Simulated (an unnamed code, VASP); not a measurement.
**BaTe: VASP beside the unnamed code**

Wanted: the spread between two codes on one cell, functional and k mesh.

Main program and level: unnamed code; plane waves, with VASP 6.6.1 beside it; band structure at r2SCAN, band structure at LDA and band structure at LDA, spin-orbit coupling.

The database entry behind the starting cell differs from later determinations by our own check (about 0.2 % short), so it need not match the best structure at ambient conditions.

## 1. Starting point

It takes space group Fm-3m (No. 225, cubic). Conventional cell: a = 6.986 Å, b = 6.986 Å, c = 6.986 Å, α = 90.00°, β = 90.00°, γ = 90.00°. Ba has 6 Te at 3.49 Å nearest. Nearest to Te lie 6 Ba at 3.49 Å. Farther neighbours and most contacts between anions are not listed.

## 2. The unnamed code: band structure, r2SCAN

The unnamed code runs on its default PAW (the set named soft_2) files.

Levels along a path test the potential and the projectors away from the mesh points.

input.yaml

```yaml
crystal:
  lattice:
    - [0.0, 3.493, 3.493]
    - [3.493, 0.0, 3.493]
    - [3.493, 3.493, 0.0]
  atoms:
    - { symbol: Ba, position: [0.0, 0.0, 0.0] }
    - { symbol: Te, position: [0.5, 0.5, 0.5] }
hamiltonian:
  xc: r2scan
  pseudopotentials: { kind: paw }
kpoints:
  mp_grid: { grid: [6, 6, 6] }
  band_path:
    path:
      - [0.0, 0.0, 0.0]
      - [0.16667, 0.0, 0.16667]
      - [0.33333, 0.0, 0.33333]
      - [0.5, 0.0, 0.5]
      - [0.5, 0.08333, 0.58333]
      - [0.5, 0.19444, 0.69444]
      - [0.5, 0.25, 0.75]
      - [0.45833, 0.29167, 0.75]
      - [0.40278, 0.34722, 0.75]
      - [0.375, 0.375, 0.75]
      - [0.20833, 0.20833, 0.41667]
      - [0.08333, 0.08333, 0.16667]
      - [0.0, 0.0, 0.0]
      - [0.22222, 0.22222, 0.22222]
      - [0.38889, 0.38889, 0.38889]
      - [0.51389, 0.47222, 0.51389]
      - [0.55556, 0.38889, 0.55556]
      - [0.61111, 0.27778, 0.61111]
      - [0.61111, 0.25, 0.63889]
      - [0.56944, 0.25, 0.68056]
      - [0.51389, 0.25, 0.73611]
      - [0.5, 0.27778, 0.72222]
      - [0.5, 0.38889, 0.61111]
      - [0.5, 0.47222, 0.52778]
      - [0.48611, 0.48611, 0.52778]
      - [0.43056, 0.43056, 0.63889]
      - [0.38889, 0.38889, 0.72222]
      - [0.59722, 0.19444, 0.59722]
      - [0.55556, 0.11111, 0.55556]
      - [0.5, 0.0, 0.5]
    npoints: 1
scf:
  occupations: { method: gaussian, width: 0.03 }
  n_extra_bands: 7
output:
  forces: true
  stress: true
  eigenvalues: true
```

Command:

```bash
$ dft run input.yaml --threads 2 --pin off --max-ram 4608MiB --backend cpu --events-out ev --progress --plain --runs-dir out
```

Numbers of over 12 decimals in the logs are rounded to 6 here.

Log:

```text
scf.n_extra_bands = 7 over 13 filled bands (N_el = 26.0): the run solves 20 bands
Engine: dft, aarch64-unknown-linux-gnu
Pseudopotentials: kind: paw
Pseudopotential: Ba, paw, valence charge 10, recommended cutoff 500 eV (meta_gga), Ba.paw
Pseudopotential: Te, paw, valence charge 16, recommended cutoff 500 eV (meta_gga), Te.paw
Functional definition: r2SCAN
  parameter k0 = 0.174
  parameter k1 = 0.065
  parameter a1 = 4.9479
  exchange = r2scan_x(k0 = k0, k1 = k1, a1 = a1)
  correlation = r2scan_c
Crystal: 2 atoms, lattice volume = 85.237 Å³
Basis set: ecut = 500 eV, 2109 PW (Γ), exchange–correlation on 160×160×160 points (64 copies of the dense FFT grid, shifted against one another)
Bands: 20, of which v1, the nominal top of the filled ones, is band 13 counted from 1 (12 counted from 0)
Symmetry: 48 space group operations
Space group: Fm-3m (ITA 225), of the structure as read, at distance tolerance 4.4e-5 Å
k-points: 16 of 216
Non-local potential: Ba, projectors of the file, l = 0: 3, l = 1: 2, l = 2: 2, l = 3: 2
Non-local potential: Te, projectors of the file, l = 0: 2, l = 1: 2, l = 2: 2, l = 3: 2
PAW form: soft (Blöchl's): semilocal exchange-correlation on the pseudo side does not see the compensation charge
PAW frozen core: Ba, regenerated for the run's functional (the file was generated under x = pbe(κ = 0.804, μ = 0.219515), c = pbe(β = 0.066725))
PAW frozen core: Te, regenerated for the run's functional (the file was generated under x = pbe(κ = 0.804, μ = 0.219515), c = pbe(β = 0.066725))
PAW one-centre angular grid: Ba, 302 points (default); XC on 160 Gauss nodes
PAW one-centre angular grid: Te, 590 points (default); XC on 160 Gauss nodes
Initial density: superposition of atomic densities (neutral atoms: chi_scale 0, normalization atom), corrected by the library's trained network
Initial wavefunctions: pseudopotential atomic-orbital guess
Functional: x = r2scan, c = r2scan; τ floored in thin density (d = 2e-4 eV/Å³)
SCF iter   1: F=—  HF=-12963.474516 eV  |F-HF|=—  |Δ(HF+E_count)|=         —  Δρ=3.10e-3  dr2=1.29e-2  dr2_τ=2.66e-3  ethr=1.77e-3  ⟨swp⟩=10.2  Hψ=2205  notcnv=0  defer=2
preconditioner: auto → none  [insulator: Δε(μ)=1.983 eV  Ē_g=12.942 eV  σ=0.030 eV  W_gap=1.00  n_scr=14 (ndim 8)  ℏωp=15.0 eV  f_vac=0.010  D(μ)=0.00/eV (n_scr^D=0)  ε∞_Penn≈2.4]
SCF iter   2: F=—  HF=-12963.515392 eV  |F-HF|=—  |Δ(HF+E_count)|=   4.09e-2  Δρ=1.27e-3  dr2=8.61e-4  dr2_τ=1.93e-4  ethr=4.98e-5  ⟨swp⟩=3.1  Hψ=740  notcnv=0  defer=28
SCF iter   3: F=—  HF=-12963.515783 eV  |F-HF|=—  |Δ(HF+E_count)|=   3.91e-4  Δρ=5.57e-4  dr2=1.54e-4  dr2_τ=1.46e-5  ethr=3.31e-6  ⟨swp⟩=2.0  Hψ=558  notcnv=0  defer=28
SCF iter   4: F=—  HF=-12963.515923 eV  |F-HF|=—  |Δ(HF+E_count)|=   1.40e-4  Δρ=1.85e-4  dr2=1.47e-5  dr2_τ=1.26e-6  ethr=5.92e-7  ⟨swp⟩=2.0  Hψ=404  notcnv=0  defer=28
SCF iter   5: F=—  HF=-12963.515941 eV  |F-HF|=—  |Δ(HF+E_count)|=   1.81e-5  Δρ=1.37e-5  dr2=1.49e-7  dr2_τ=3.60e-9  ethr=5.64e-8  ⟨swp⟩=2.0  Hψ=404  notcnv=0  defer=28
SCF iter   6: F=-12963.515941 eV  HF=-12963.515941 eV  |F-HF|=6.38e-9  |Δ(HF+E_count)|=   1.45e-7  Δρ=2.86e-6  dr2=5.13e-9  dr2_τ=6.91e-10  ethr=3.85e-10  ⟨swp⟩=12.1  Hψ=2014  notcnv=0
SCF 1 converged in 6 iterations: F = -12963.515941 eV  dr2 = 5.13e-9
  greatest PAW one-centre occupation: 0.997 electrons in one spin orbital (limit 2), on the Te atom at site 1 (counted from 0), in its partial waves of l = 2
NSCF: frozen V_eff on 30 k-points
SCF converged after 6 iterations
Free energy (F): -12963.515941 eV
Harris-Foulkes:  -12963.515941 eV  (|F-HF|=6.38e-9)
Internal energy: -12963.515941 eV  (E = F + TS)
E sigma→0 (E₀):  -12963.515941 eV
Fermi energy:    7.205141 eV
--- Per-component energies (eV) ---
  E_band       = -348.944624
  E_kinetic    = 349.862994
  E_local      = -1841.608843  (includes V_loc(G=0)·N_el)
  E_nonlocal   = -254.201887
  E_hartree    = 1035.806189
  E_xc         = -273.464913
  E_vxc        = -260.474244  (∫ρ·V_xc dr)
  E_paw        = -9938.708473  (= ΣΔE_a)
  E_vpaw       = -428.045022  (= ΣTr[D̂ρ^β])
  E_aug_tail   = -0.000039  (compensation charges beyond the density's cutoff)
  E_vtau       = 13.910750  (kinetic-family band-sum trace: ∫τ·v_τ [+ j·A + Jᵃ·Aᵃ] dr)
  E_ewald      = -2041.556240
  E_core_change = 0.355271  (= ΣΔE_core)
  E_smearing   = -0.000000  (= −TS)
  E_closure    = -0.000000  (closes the sum)
  Σ components = -12963.515941   (vs F -12963.515941, Δ=0.00e0)
--- Forces (eV/Å), atoms counted from 1 ---
  atom   1  Ba    -0.00000000     0.00000000     0.00000000
  atom   2  Te     0.00000000     0.00000000     0.00000000
  max |Σ_I F_I| component: 2.47e-29 eV/Å
--- Stress (GPa, compression-positive) ---
        1.086133      -0.000000      -0.000000
       -0.000000       1.086133      -0.000000
        0.000000       0.000000       1.086133
  P = ⅓ Tr σ = 1.0861 GPa (10.861 kbar)
--- Band table (eV; the first three rows and the last of 16) ---
  k-point 0: bands = [... 9 lower, -3.5380, 6.2356, 6.2356, 6.2356, 9.6540, 9.6540, 9.6540, 9.9269, ... 3 higher]
  k-point 1: bands = [... 9 lower, -3.3290, 5.4977, 5.8885, 5.8885, 9.7003, 9.9941, 9.9941, 10.9332, ... 3 higher]
  k-point 2: bands = [... 9 lower, -2.9374, 4.4819, 5.3712, 5.3712, 10.1024, 10.8826, 10.8826, 12.2541, ... 3 higher]
  k-point 15: bands = [... 9 lower, -3.1584, 5.2014, 5.2256, 5.5360, 9.2025, 11.2605, 11.6196, 12.2277, ... 3 higher]
```

It took 4.5 s on 2 threads of Arm Neoverse V2, shared host; peak memory 0.61 GiB.

## 3. VASP: band structure, r2SCAN

The same cell, functional, mesh and smearing now go to VASP, with its own data sets and cutoff.

Lines of VASP's logs that name or quote its potential files are left out.

INCAR

```
SYSTEM = BaTe
PREC = Accurate
ENCUT = 350
EDIFF = 1E-06
NELM = 100
ISMEAR = 0
SIGMA = 0.03
LREAL = .FALSE.
ALGO = Normal
METAGGA = R2SCAN
LASPH = .TRUE.
NBANDS = 20
LORBIT = 11
LWAVE = .FALSE.
LCHARG = .FALSE.
KPAR = 4
```

POSCAR

```
BaTe
1.0
    0.0000000000      3.4930000000      3.4930000000
    3.4930000000      0.0000000000      3.4930000000
    3.4930000000      3.4930000000      0.0000000000
Ba Te
1 1
Direct
    0.0000000000      0.0000000000      0.0000000000
    0.5000000000      0.5000000000      0.5000000000
```

KPOINTS

```
Automatic mesh
0
Gamma
6 6 6
0 0 0
```

KPOINTS_OPT

```
Line mode
10
Line-mode
Reciprocal
  0.00000000   0.00000000   0.00000000 GAMMA
  0.50000000   0.00000000   0.50000000 X

  0.50000000   0.00000000   0.50000000 X
  0.50000000   0.25000000   0.75000000 W

  0.50000000   0.25000000   0.75000000 W
  0.37500000   0.37500000   0.75000000 K

  0.37500000   0.37500000   0.75000000 K
  0.00000000   0.00000000   0.00000000 GAMMA

  0.00000000   0.00000000   0.00000000 GAMMA
  0.50000000   0.50000000   0.50000000 L

  0.50000000   0.50000000   0.50000000 L
  0.62500000   0.25000000   0.62500000 U

  0.62500000   0.25000000   0.62500000 U
  0.50000000   0.25000000   0.75000000 W

  0.50000000   0.25000000   0.75000000 W
  0.50000000   0.50000000   0.50000000 L

  0.50000000   0.50000000   0.50000000 L
  0.37500000   0.37500000   0.75000000 K

  0.62500000   0.25000000   0.62500000 U
  0.50000000   0.00000000   0.50000000 X
```

The projector-augmented-wave data sets are Ba_sv and Te (PBE family, release 64).

Command:

```bash
$ mpirun -np 4 vasp_std
```

Log:

```text
[banner, memory and clock lines left out]
running    4 mpi-ranks, on    1 nodes
 distrk:  each k-point on    1 cores,    4 groups
 distr:  one band on    1 cores,    1 groups

 POSCAR found type information on POSCAR BaTe
 POSCAR found :  2 types and       2 ions
|                                                                             |
|               ----> ADVICE to this user running VASP <----                  |
|                                                                             |
|     You enforced a specific xc type in the INCAR file but a different       |
|     [... a line on the potential file left out ...]
|     I HOPE YOU KNOW WHAT YOU ARE DOING!                                     |
|                                                                             |

 LDA part: xc-table for (None), standard interpolation
 POSCAR, INCAR and KPOINTS ok, starting setup
 FFT: planning ... GRIDC
 FFT: planning ... GRID_SOFT
 FFT: planning ... GRID
 WAVECAR not read
 entering main loop
       N       E                     dE             d eps       ncg     rms          rms(c)
DAV:   1     0.125457269471E+02    0.12546E+02   -0.48519E+03   640   0.499E+02
DAV:   2    -0.560308271052E+02   -0.68577E+02   -0.63396E+02   864   0.117E+02
DAV:   3    -0.593524543223E+02   -0.33216E+01   -0.32955E+01   824   0.250E+01
DAV:   4    -0.594040125595E+02   -0.51558E-01   -0.51527E-01   836   0.331E+00
DAV:   5    -0.594054656229E+02   -0.14531E-02   -0.14530E-02   792   0.473E-01    0.416E+00
DAV:   6    -0.560204848671E+02    0.33850E+01   -0.10033E+00   908   0.448E+00    0.296E+00
DAV:   7    -0.560108037895E+02    0.96811E-02   -0.19542E-01   732   0.217E+00    0.103E+00
DAV:   8    -0.560102282293E+02    0.57556E-03   -0.20406E-02   708   0.704E-01    0.102E+00
DAV:   9    -0.560111229292E+02   -0.89470E-03   -0.21559E-03   740   0.267E-01    0.242E-01
DAV:  10    -0.560114310110E+02   -0.30808E-03   -0.39572E-04   776   0.106E-01    0.458E-02
DAV:  11    -0.560114821689E+02   -0.51158E-04   -0.53841E-05   716   0.413E-02    0.297E-02
DAV:  12    -0.560114830038E+02   -0.83483E-06   -0.17924E-06   808   0.844E-03
   1 F= -.56011483E+02 E0= -.56011483E+02  d E =-.870256E-18
 Start KPOINTS_OPT (optional k-point list driver)
k-point batch [1-16\100]
       N       E                     dE             ncg
DAV:   1    -0.785980352104E+03   -0.52312E+04      640
DAV:   2    -0.186922003430E+04   -0.10832E+04      852
DAV:   3    -0.192515857120E+04   -0.55939E+02      780
DAV:   4    -0.192650439398E+04   -0.13458E+01      884
DAV:   5    -0.192654010883E+04   -0.35715E-01      808
DAV:   6    -0.192654139039E+04   -0.12816E-02      844
DAV:   7    -0.192654144028E+04   -0.49886E-04      796
DAV:   8    -0.192654144231E+04   -0.20318E-05      612
DAV:   9    -0.192654144238E+04   -0.68088E-07      460
[...]
k-point batch [97-100\100]
       N       E                     dE             ncg
DAV:   1     0.453690146358E+04   -0.17139E+04      160
DAV:   2     0.426833294923E+04   -0.26857E+03      220
DAV:   3     0.425502222315E+04   -0.13311E+02      180
DAV:   4     0.425476886555E+04   -0.25336E+00      224
DAV:   5     0.425475989526E+04   -0.89703E-02      188
DAV:   6     0.425475963263E+04   -0.26263E-03      212
DAV:   7     0.425475962274E+04   -0.98953E-05      208
DAV:   8     0.425475962236E+04   -0.37551E-06      176
```

Parts of OUTCAR (step 3):

```text
ion  position               nearest neighbor table
   1  0.000  0.000  0.000-   2 3.49   2 3.49   2 3.49   2 3.49   2 3.49   2 3.49
   2  0.500  0.500  0.500-   1 3.49   1 3.49   1 3.49   1 3.49   1 3.49   1 3.49

  LATTYP: Found a face centered cubic cell.
 ALAT       =     6.9860000000

 Subroutine GETGRP returns: Found 48 space group operations
 (whereof 48 operations were pure point group operations)

The static configuration has the point symmetry O_h .

 Found     16 irreducible k-points:

   k-points           NKPTS =     16   k-points in BZ     NKDIM =     16   number of bands    NBANDS=     20

   dimension x,y,z NGX =    30 NGY =   30 NGZ =   30
   dimension x,y,z NGXF=    60 NGYF=   60 NGZF=   60

   ENCUT  =  350.0 eV  25.72 Ry    5.07 a.u.   7.54  7.54  7.54*2*pi/ulx,y,z

   NELECT =      16.0000    total number of electrons

 k-points in reciprocal lattice and weights: Automatic mesh
   0.00000000  0.00000000  0.00000000       0.005
   0.16666667  0.00000000  0.00000000       0.037
   0.33333333  0.00000000  0.00000000       0.037
   0.50000000  0.00000000  0.00000000       0.019
   0.16666667  0.16666667  0.00000000       0.028
   0.33333333  0.16666667  0.00000000       0.111
   0.50000000  0.16666667  0.00000000       0.111
  -0.33333333  0.16666667  0.00000000       0.111
  -0.16666667  0.16666667  0.00000000       0.056
[...]
-0.33333333  0.33333333  0.16666667       0.111
  -0.33333333  0.50000000  0.16666667       0.056

 average (electrostatic) potential at core
       1 -42.0432       2 -95.1369

 E-fermi :   2.2769

 k-point     1 :       0.0000    0.0000    0.0000
  band No.  band energies     occupation
    ...
      4     -10.4201      2.00000
      5      -7.7253      2.00000
      6       2.1039      2.00000
      7       2.1039      2.00000
      8       2.1039      2.00000
      9       5.4424      0.00000
     10       5.4424      0.00000
     11       5.4424      0.00000
     12       5.7181      0.00000
     13       6.1342      0.00000
    ...

 k-point     2 :       0.1667    0.0000    0.0000
  band No.  band energies     occupation
    ...
      4     -10.4226      2.00000
      5      -7.5161      2.00000
      6       1.3340      2.00000
      7       1.7313      2.00000
      8       1.7313      2.00000
      9       5.5183      0.00000
     10       5.7955      0.00000
     11       5.7955      0.00000
     12       6.7440      0.00000
     13       6.9110      0.00000
    ...

 k-point     3 :       0.3333    0.0000    0.0000
  band No.  band energies     occupation
    ...
      4     -10.4275      2.00000
      5      -7.1223      2.00000
      6       0.2885      2.00000
      7       1.1865      2.00000
      8       1.1865      2.00000
      9       5.9585      0.00000
     10       6.7056      0.00000
     11       6.7056      0.00000
     12       8.0545      0.00000
     13       8.6278      0.00000
    ...

  Total        0.7704258      0.7704258      0.7704258      0.0000000      0.0000000      0.0000000
  in kB       14.4815696     14.4815696     14.4815696      0.0000000      0.0000000      0.0000000
  external PRESSURE =      14.4815696 kB  Pullay stress =       0.0000000 kB

  energy-cutoff  :      350.00
  volume of cell :       85.24
      direct lattice vectors                 reciprocal lattice vectors
     0.000000000  3.493000000  3.493000000    -0.143143430  0.143143430  0.143143430
     3.493000000  0.000000000  3.493000000     0.143143430 -0.143143430  0.143143430
     3.493000000  3.493000000  0.000000000     0.143143430  0.143143430 -0.143143430

 POSITION                                       TOTAL-FORCE (eV/Angst)
 -----------------------------------------------------------------------------------
      0.00000      0.00000      0.00000         0.000000      0.000000     -0.000000
      3.49300      3.49300      3.49300        -0.000000     -0.000000      0.000000
 -----------------------------------------------------------------------------------
    total drift:                               -0.000000      0.000000      0.000000

  FREE ENERGIE OF THE ION-ELECTRON SYSTEM (eV)
  ---------------------------------------------------
  free  energy   TOTEN  =       -56.0114830038 eV

  energy  without entropy=      -56.0114830038  energy(sigma->0) =      -56.01148300

 total charge
# of ion       s       p       d       tot
------------------------------------------
    1        2.018   5.626   0.249   7.893
    2        1.345   2.188   0.003   3.536
--------------------------------------------------
tot          3.363   7.814   0.252  11.429

[... 3 further parts left out ...]
```

The run ends at a pressure of 1.45 GPa.

## 4. Differences

Known differences besides the PAW data sets themselves: VASP keeps PBE cores, the unnamed code makes them for the functional; the data sets hold 26 valence electrons in the unnamed code (default PAW (the set named soft_2) files) and 16 in VASP; the cutoff is 500 eV in the unnamed code and 350 eV in VASP. Total energies have different zeros and are not compared.

The two programs side by side:

| quantity | unnamed code | VASP | difference |
| --- | --- | --- | --- |
| pressure (GPa) | 1.09 | 1.45 | -0.36 |
| gap over the path points (eV) | 1.939 | 1.860 | +0.079 |

Levels at points of the path, from each program's valence-band top (eV; 3 filled, then empty):

```csv
k (reciprocal lattice),unnamed code,VASP
0.000 0.000 0.000,0.00 0.00 0.00 3.42 3.42 3.42,0.00 0.00 0.00 3.34 3.34 3.34
0.167 0.000 0.167,-1.07 -0.18 -0.18 2.90 4.13 4.25,-1.11 -0.20 -0.20 2.83 4.06 4.21
0.333 0.000 0.333,-1.46 -0.34 -0.34 2.20 4.74 4.92,-1.52 -0.37 -0.37 2.13 4.68 4.87
0.500 0.000 0.500,-1.08 -0.36 -0.36 1.94 5.03 5.47,-1.15 -0.39 -0.39 1.86 4.95 5.39
0.500 0.083 0.583,-1.07 -0.60 -0.47 2.23 5.20 5.91,-1.13 -0.64 -0.51 2.17 5.13 5.84
0.500 0.194 0.694,-1.14 -0.98 -0.77 3.27 4.67 5.45,-1.19 -1.04 -0.82 3.24 4.66 5.38
0.500 0.250 0.750,-1.23 -0.89 -0.89 3.95 3.95 5.52,-1.28 -0.95 -0.95 3.93 3.93 5.45
0.458 0.292 0.750,-1.22 -0.95 -0.81 3.47 4.50 5.59,-1.28 -1.02 -0.87 3.44 4.49 5.53
0.403 0.347 0.750,-1.21 -1.00 -0.74 3.06 5.24 5.86,-1.26 -1.06 -0.79 3.02 5.24 5.81
0.375 0.375 0.750,-1.20 -1.01 -0.73 3.00 5.50 5.73,-1.26 -1.07 -0.78 2.96 5.51 5.70
```

Among the levels compared (up to four filled and three empty ones at each point), filled levels agree within 72 meV and empty ones within 83 meV.

(Part 1 of 2 ends here.)

[Lines on the potential files, build, host, timing and source positions are cut from VASP's logs without a mark.]

[Logs are printed without paths, hosts, clocks, repeated set-up lines and the standing remarks that a program may print on its own settings, such as how far it seeks lower states.]

[Hosts, paths, dates, database ids (printed as entryN), source tags and the programs' standing remarks are cut or masked in the printed files.]
